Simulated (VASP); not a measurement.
# SrNi2As2: cell size and functional, part 2 of 2

Which functional gives which lattice for SrNi2As2? The starting structure is a computed structure from the Materials Project. The first relaxation on each setting starts from this cell expanded by 3 % in volume.

VASP 6.6.1.

Results so far: PBEsol 17.17 Å³ an atom; LDA 16.62 Å³ an atom.

## Step 4: Relaxation with PBE

Level of this step: PBE, spin-polarised from a ferromagnetic start; plane waves and PAW (Sr_sv, As, Ni) (VASP).

PBE, the usual starting point, adds the gradient of the density. This run starts from the cell of an earlier relaxation, which isn't shown; the restart sets up the plane waves anew.

INCAR

```
SYSTEM = SrNi2As2
PREC = Accurate
ENCUT = 450
EDIFF = 1E-06
NELM = 100
ISMEAR = 1
SIGMA = 0.15
LREAL = .FALSE.
ALGO = Normal
GGA = PE
NBANDS = 30
ISPIN = 2
MAGMOM = 0 0 0 1 1
LASPH = .TRUE.
LMAXMIX = 4
LORBIT = 11
LWAVE = .FALSE.
LCHARG = .FALSE.
KPAR = 8
IBRION = 2
NSW = 50
ISIF = 3
EDIFFG = -0.006
```

POSCAR

```
SrNi2As2
1.0
    0.0000000000     -4.1678858171      0.0000000000
   -4.1678858171      0.0000000000      0.0000000000
    2.0839429086     -2.0839429086     -5.2471314754
Sr As Ni
1 2 2
Direct
    0.0000000000      0.0000000000      0.0000000000
    0.3594776923      0.6405223077      0.2810446153
    0.6405223077      0.3594776923      0.7189553847
    0.2500000000      0.2500000000      0.5000000000
    0.7500000000      0.7500000000      0.5000000000
```

KPOINTS

```
Automatic mesh
0
Gamma
8 8 8
0 0 0
```

PAW data sets: Sr_sv, As and Ni (PBE family, release 64).

Run with:

```sh
> mpirun -np 8 vasp_std
```

Log:

```text
[banner, memory and clock lines left out]
running    8 mpi-ranks, on    1 nodes
[...]
[... a notice as in an earlier step ...]

 LDA part: xc-table for (Slater+PW92), standard interpolation
 POSCAR, INCAR and KPOINTS ok, starting setup
[...]
entering main loop
       N       E                     dE             d eps       ncg     rms          rms(c)
DAV:   1     0.264126843351E+03    0.26413E+03   -0.16322E+04  7080   0.127E+03
DAV:   2    -0.661352109620E+01   -0.27074E+03   -0.25841E+03  7320   0.300E+02
DAV:   3    -0.267497422311E+02   -0.20136E+02   -0.19556E+02  8532   0.912E+01
DAV:   4    -0.275249840605E+02   -0.77524E+00   -0.76946E+00 11562   0.153E+01
[...]
DAV:  15    -0.252693404331E+02   -0.81544E-06   -0.84117E-05 10862   0.730E-02    0.251E-02
DAV:  16    -0.252693416002E+02   -0.11671E-05   -0.96760E-06 10440   0.279E-02    0.150E-02
DAV:  17    -0.252693418761E+02   -0.27591E-06   -0.91132E-07  4832   0.867E-03
   1 F= -.25269342E+02 E0= -.25270715E+02  d E =-.252693E+02  mag=    -0.0004
[...]
reached required accuracy - stopping structural energy minimisation
```

The job ended after 73 s (8 MPI ranks of Intel Xeon Platinum 8488C (Sapphire Rapids), shared host; peak memory 3.1 GiB).

OUTCAR, selected parts (step 4):

```text
  Total        0.0010902      0.0010902     -0.0223324      0.0000000     -0.0000000      0.0000000
  in kB        0.0191627      0.0191627     -0.3925482      0.0000000     -0.0000000      0.0000000
  external PRESSURE =      -0.1180743 kB  Pullay stress =       0.0000000 kB

 POSITION                                       TOTAL-FORCE (eV/Angst)
 -----------------------------------------------------------------------------------
      0.00000      0.00000      0.00000        -0.000000     -0.000000      0.000000
     -2.08394     -2.08394     -1.47468        -0.000000      0.000000      0.001974
      0.00000     -4.16789     -3.77245         0.000000     -0.000000     -0.001974
      0.00000     -2.08394     -2.62357         0.000000     -0.000000      0.000000
     -2.08394     -4.16789     -2.62357        -0.000000      0.000000     -0.000000
 -----------------------------------------------------------------------------------
    total drift:                               -0.000000     -0.000000     -0.000000

  FREE ENERGIE OF THE ION-ELECTRON SYSTEM (eV)
  ---------------------------------------------------
  free  energy   TOTEN  =       -25.2693418761 eV

  energy  without entropy=      -25.2734620889  energy(sigma->0) =      -25.27071528

 magnetization (x)
# of ion       s       p       d       tot
------------------------------------------
    1        0.000   0.000  -0.000   0.000
    2       -0.000   0.000   0.000   0.000
    3       -0.000   0.000   0.000   0.000
    4       -0.000  -0.000  -0.000  -0.000
    5       -0.000  -0.000  -0.000  -0.000
--------------------------------------------------
tot         -0.000  -0.000  -0.001  -0.001

[... 2 parts as in an earlier step ...]

[... 2 further parts left out ...]
[key lines of the parts left out:]
E-fermi :   6.0926
```

With PBE the relaxed cell holds 18.230 Å³ an atom, -0.03 % against the starting cell, with a = 4.168 Å and c = 10.494 Å. That is +6.16 % from PBEsol.

## Step 5: Relaxation with PBEsol + D3(BJ)

D3 with Becke-Johnson damping keeps a finite attraction at short range. This run starts from the cell of an earlier relaxation, which isn't shown; the restart sets up the plane waves anew.

INCAR, as its differences from that of step 4:

```diff
@@ -9,3 +9,4 @@
 ALGO = Normal
-GGA = PE
+GGA = PS
+IVDW = 12
 NBANDS = 30
```

POSCAR

```
SrNi2As2
1.0
    0.0000000000     -4.0702270273      0.0000000000
   -4.0702270273      0.0000000000      0.0000000000
    2.0351135137     -2.0351135137     -4.9439229702
Sr As Ni
1 2 2
Direct
    0.0000000000      0.0000000000      0.0000000000
    0.3651295418      0.6348704582      0.2697409164
    0.6348704582      0.3651295418      0.7302590836
    0.2500000000      0.2500000000      0.5000000000
    0.7500000000      0.7500000000      0.5000000000
```

KPOINTS is that of step 4.

Run with:

```sh
> mpirun -np 8 vasp_std
```

Log:

```text
[banner, memory and clock lines left out]
running    8 mpi-ranks, on    1 nodes
[...]
[... a notice as in an earlier step ...]

 [... a notice as in an earlier step ...]

 LDA part: xc-table for (Slater+PW92), standard interpolation
 POSCAR, INCAR and KPOINTS ok, starting setup
[...]
entering main loop
       N       E                     dE             d eps       ncg     rms          rms(c)
DAV:   1     0.265373845646E+03    0.26537E+03   -0.16436E+04  7080   0.130E+03
DAV:   2    -0.964025758569E+01   -0.27501E+03   -0.26246E+03  7272   0.309E+02
DAV:   3    -0.297677673883E+02   -0.20128E+02   -0.19552E+02  8580   0.933E+01
DAV:   4    -0.305572241943E+02   -0.78946E+00   -0.78325E+00 11466   0.155E+01
[...]
DAV:  14    -0.278061234822E+02    0.14616E-03   -0.46363E-04  9690   0.274E-01    0.746E-02
DAV:  15    -0.278061318755E+02   -0.83933E-05   -0.81978E-05 10980   0.622E-02    0.432E-02
DAV:  16    -0.278061322601E+02   -0.38457E-06   -0.34675E-06  6842   0.974E-03
   1 F= -.30030422E+02 E0= -.30031548E+02  d E =-.300304E+02  mag=    -0.0006
[...]
reached required accuracy - stopping structural energy minimisation
```

The job ended after 55 s (8 MPI ranks; peak memory 2.9 GiB).

From OUTCAR (step 5):

```text
 Edisp (eV)   -2.22429

  Total      -0.00456    -0.00456    -0.00786     0.00000    -0.00000     0.00000
  in kB      -0.08920    -0.08920    -0.15376     0.00000    -0.00000     0.00000
  external pressure =       -0.11 kB  Pullay stress =        0.00 kB

 POSITION                                       TOTAL-FORCE (eV/Angst)
 -----------------------------------------------------------------------------------
      0.00000      0.00000      0.00000        -0.000000     -0.000000      0.000000
     -2.03511     -2.03511     -1.33358        -0.000000      0.000000      0.005202
      0.00000     -4.07023     -3.61034         0.000000     -0.000000     -0.005202
      0.00000     -2.03511     -2.47196         0.000000      0.000000      0.000000
     -2.03511     -4.07023     -2.47196         0.000000     -0.000000      0.000000
 -----------------------------------------------------------------------------------
    total drift:                               -0.000000     -0.000000      0.000000

  FREE ENERGIE OF THE ION-ELECTRON SYSTEM (eV)
  ---------------------------------------------------
  free  energy   TOTEN  =       -30.0304216466 eV

  energy  without entropy=      -30.0338021196  energy(sigma->0) =      -30.03154847

 magnetization (x)
# of ion       s       p       d       tot
------------------------------------------
    1       -0.000   0.000  -0.000   0.000
    2       -0.000   0.000   0.000   0.000
    3       -0.000   0.000   0.000   0.000
    4       -0.000   0.000  -0.000  -0.000
    5       -0.000   0.000  -0.000  -0.000
--------------------------------------------------
tot         -0.000   0.000  -0.001  -0.001

[... 2 parts as in an earlier step ...]

[... 2 further parts left out ...]
[key lines of the parts left out:]
E-fermi :   6.9031
```

With PBEsol + D3(BJ) the relaxed cell holds 16.381 Å³ an atom, -10.17 % against the starting cell, with a = 4.070 Å and c = 9.888 Å. That is -4.60 % from PBEsol.

## Step 6: Relaxation with r2SCAN

r2SCAN adds the kinetic-energy density, costs more than a GGA and is run with LASPH. This run starts from the cell of an earlier relaxation, which isn't shown; the restart sets up the plane waves anew.

INCAR, as its differences from that of step 5:

```diff
@@ -9,4 +9,4 @@
 ALGO = Normal
-GGA = PS
-IVDW = 12
+METAGGA = R2SCAN
+LASPH = .TRUE.
 NBANDS = 30
@@ -14,3 +14,2 @@
 MAGMOM = 0 0 0 1 1
-LASPH = .TRUE.
 LMAXMIX = 4
```

POSCAR

```
SrNi2As2
1.0
    0.0000000000     -4.0720418534      0.0000000000
   -4.0720418534      0.0000000000      0.0000000000
    2.0360209267     -2.0360209267     -5.5160520075
Sr As Ni
1 2 2
Direct
    0.0000000000      0.0000000000      0.0000000000
    0.3542297395      0.6457702605      0.2915405210
    0.6457702605      0.3542297395      0.7084594790
    0.2500000000      0.2500000000      0.5000000000
    0.7500000000      0.7500000000      0.5000000000
```

KPOINTS is that of step 5.

Run with:

```sh
> mpirun -np 8 vasp_std
```

Log:

```text
[banner, memory and clock lines left out]
running    8 mpi-ranks, on    1 nodes
[...]
[... a notice as in an earlier step ...]

 [... a notice as in an earlier step ...]

 LDA part: xc-table for (None), standard interpolation
 POSCAR, INCAR and KPOINTS ok, starting setup
[...]
entering main loop
       N       E                     dE             d eps       ncg     rms          rms(c)
DAV:   1     0.221198530040E+03    0.22120E+03   -0.16766E+04  7080   0.131E+03
DAV:   2    -0.595408140770E+02   -0.28074E+03   -0.26815E+03  7296   0.308E+02
DAV:   3    -0.812216760695E+02   -0.21681E+02   -0.21072E+02  8572   0.967E+01
DAV:   4    -0.821291312696E+02   -0.90746E+00   -0.89654E+00 12098   0.163E+01
[...]
DAV:  15    -0.721163639995E+02    0.42738E-04   -0.85474E-05 10298   0.102E-01    0.463E-02
DAV:  16    -0.721163579609E+02    0.60386E-05   -0.50045E-05 10416   0.715E-02    0.162E-02
DAV:  17    -0.721163587816E+02   -0.82067E-06   -0.90867E-06  9142   0.179E-02
   1 F= -.72116359E+02 E0= -.72116736E+02  d E =-.721164E+02  mag=     0.0012
[...]
reached required accuracy - stopping structural energy minimisation
```

Run time: 2.9 min. Hardware: 8 MPI ranks; peak memory 3.2 GiB.

OUTCAR, selected parts (step 6):

```text
  Total        0.0132163      0.0132163      0.0268301      0.0000000      0.0000000     -0.0000000
  in kB        0.2315085      0.2315085      0.4699807      0.0000000      0.0000000     -0.0000000
  external PRESSURE =       0.3109992 kB  Pullay stress =       0.0000000 kB

 POSITION                                       TOTAL-FORCE (eV/Angst)
 -----------------------------------------------------------------------------------
      0.00000      0.00000      0.00000         0.000000     -0.000000      0.000000
     -2.03602     -2.03602     -1.60815         0.000000     -0.000000     -0.005085
      0.00000     -4.07204     -3.90790        -0.000000      0.000000      0.005085
      0.00000     -2.03602     -2.75803         0.000000     -0.000000      0.000000
     -2.03602     -4.07204     -2.75803        -0.000000      0.000000      0.000000
 -----------------------------------------------------------------------------------
    total drift:                               -0.000000     -0.000000     -0.000000

  FREE ENERGIE OF THE ION-ELECTRON SYSTEM (eV)
  ---------------------------------------------------
  free  energy   TOTEN  =       -72.1163587816 eV

  energy  without entropy=      -72.1174913206  energy(sigma->0) =      -72.11673629

 magnetization (x)
# of ion       s       p       d       tot
------------------------------------------
    1        0.000   0.000   0.000   0.000
    2       -0.000  -0.000  -0.000  -0.000
    3       -0.000  -0.000  -0.000  -0.000
    4        0.000   0.000   0.000   0.000
    5        0.000   0.000   0.000   0.000
--------------------------------------------------
tot          0.000   0.000   0.001   0.001

[... 2 parts as in an earlier step ...]

[... 2 further parts left out ...]
[key lines of the parts left out:]
E-fermi :   6.0089
```

With r2SCAN the relaxed cell holds 18.293 Å³ an atom, +0.31 % against the starting cell, with a = 4.072 Å and c = 11.032 Å. That is +6.53 % from PBEsol.

## Step 7: All runs side by side

```csv
level,volume (Å³/atom),against the starting cell (%),a (Å),c (Å),pressure left (GPa),core minutes
PBEsol,17.171,-5.84,4.116,10.1355,0.04,139.0
LDA,16.622,-8.85,4.0765,10.0025,-0.01,115.0
PBE,18.23,-0.03,4.1679,10.4943,-0.01,105.0
PBEsol + D3(BJ),16.381,-10.17,4.0702,9.8878,-0.01,97.6
r2SCAN,18.293,0.31,4.072,11.0321,0.03,131.0
```

Core minutes are wall time times ranks, summed over the relaxations behind a row (those for a bulk modulus apart), on shared hosts.

## Step 8: Outcome

```
volume, PBEsol          : 17.17 Å³/atom
volume, LDA             : 16.62 Å³/atom
volume, PBE             : 18.23 Å³/atom
volume, PBEsol + D3(BJ) : 16.38 Å³/atom
volume, r2SCAN          : 18.29 Å³/atom
```

**Reading.** Across 5 levels the volume of SrNi2As2 spans 11.7 %, from 16.38 Å³ an atom (PBEsol + D3(BJ)) to 18.29 Å³ (r2SCAN). Adding D3(BJ) to PBEsol changes the volume by -4.6 %. All runs keep the symmetry of the start, so they can't find a distortion of lower symmetry. Further runs on this material are not shown.

[Lines on the potential files, build, host, timing and source positions are cut from VASP's logs without a mark.]

[Logs are printed without paths, hosts, clocks, repeated set-up lines and the standing remarks that a program may print on its own settings, such as how far it seeks lower states.]

[Hosts, paths, dates, database ids (printed as entryN), source tags and the programs' standing remarks are cut or masked in the printed files.]
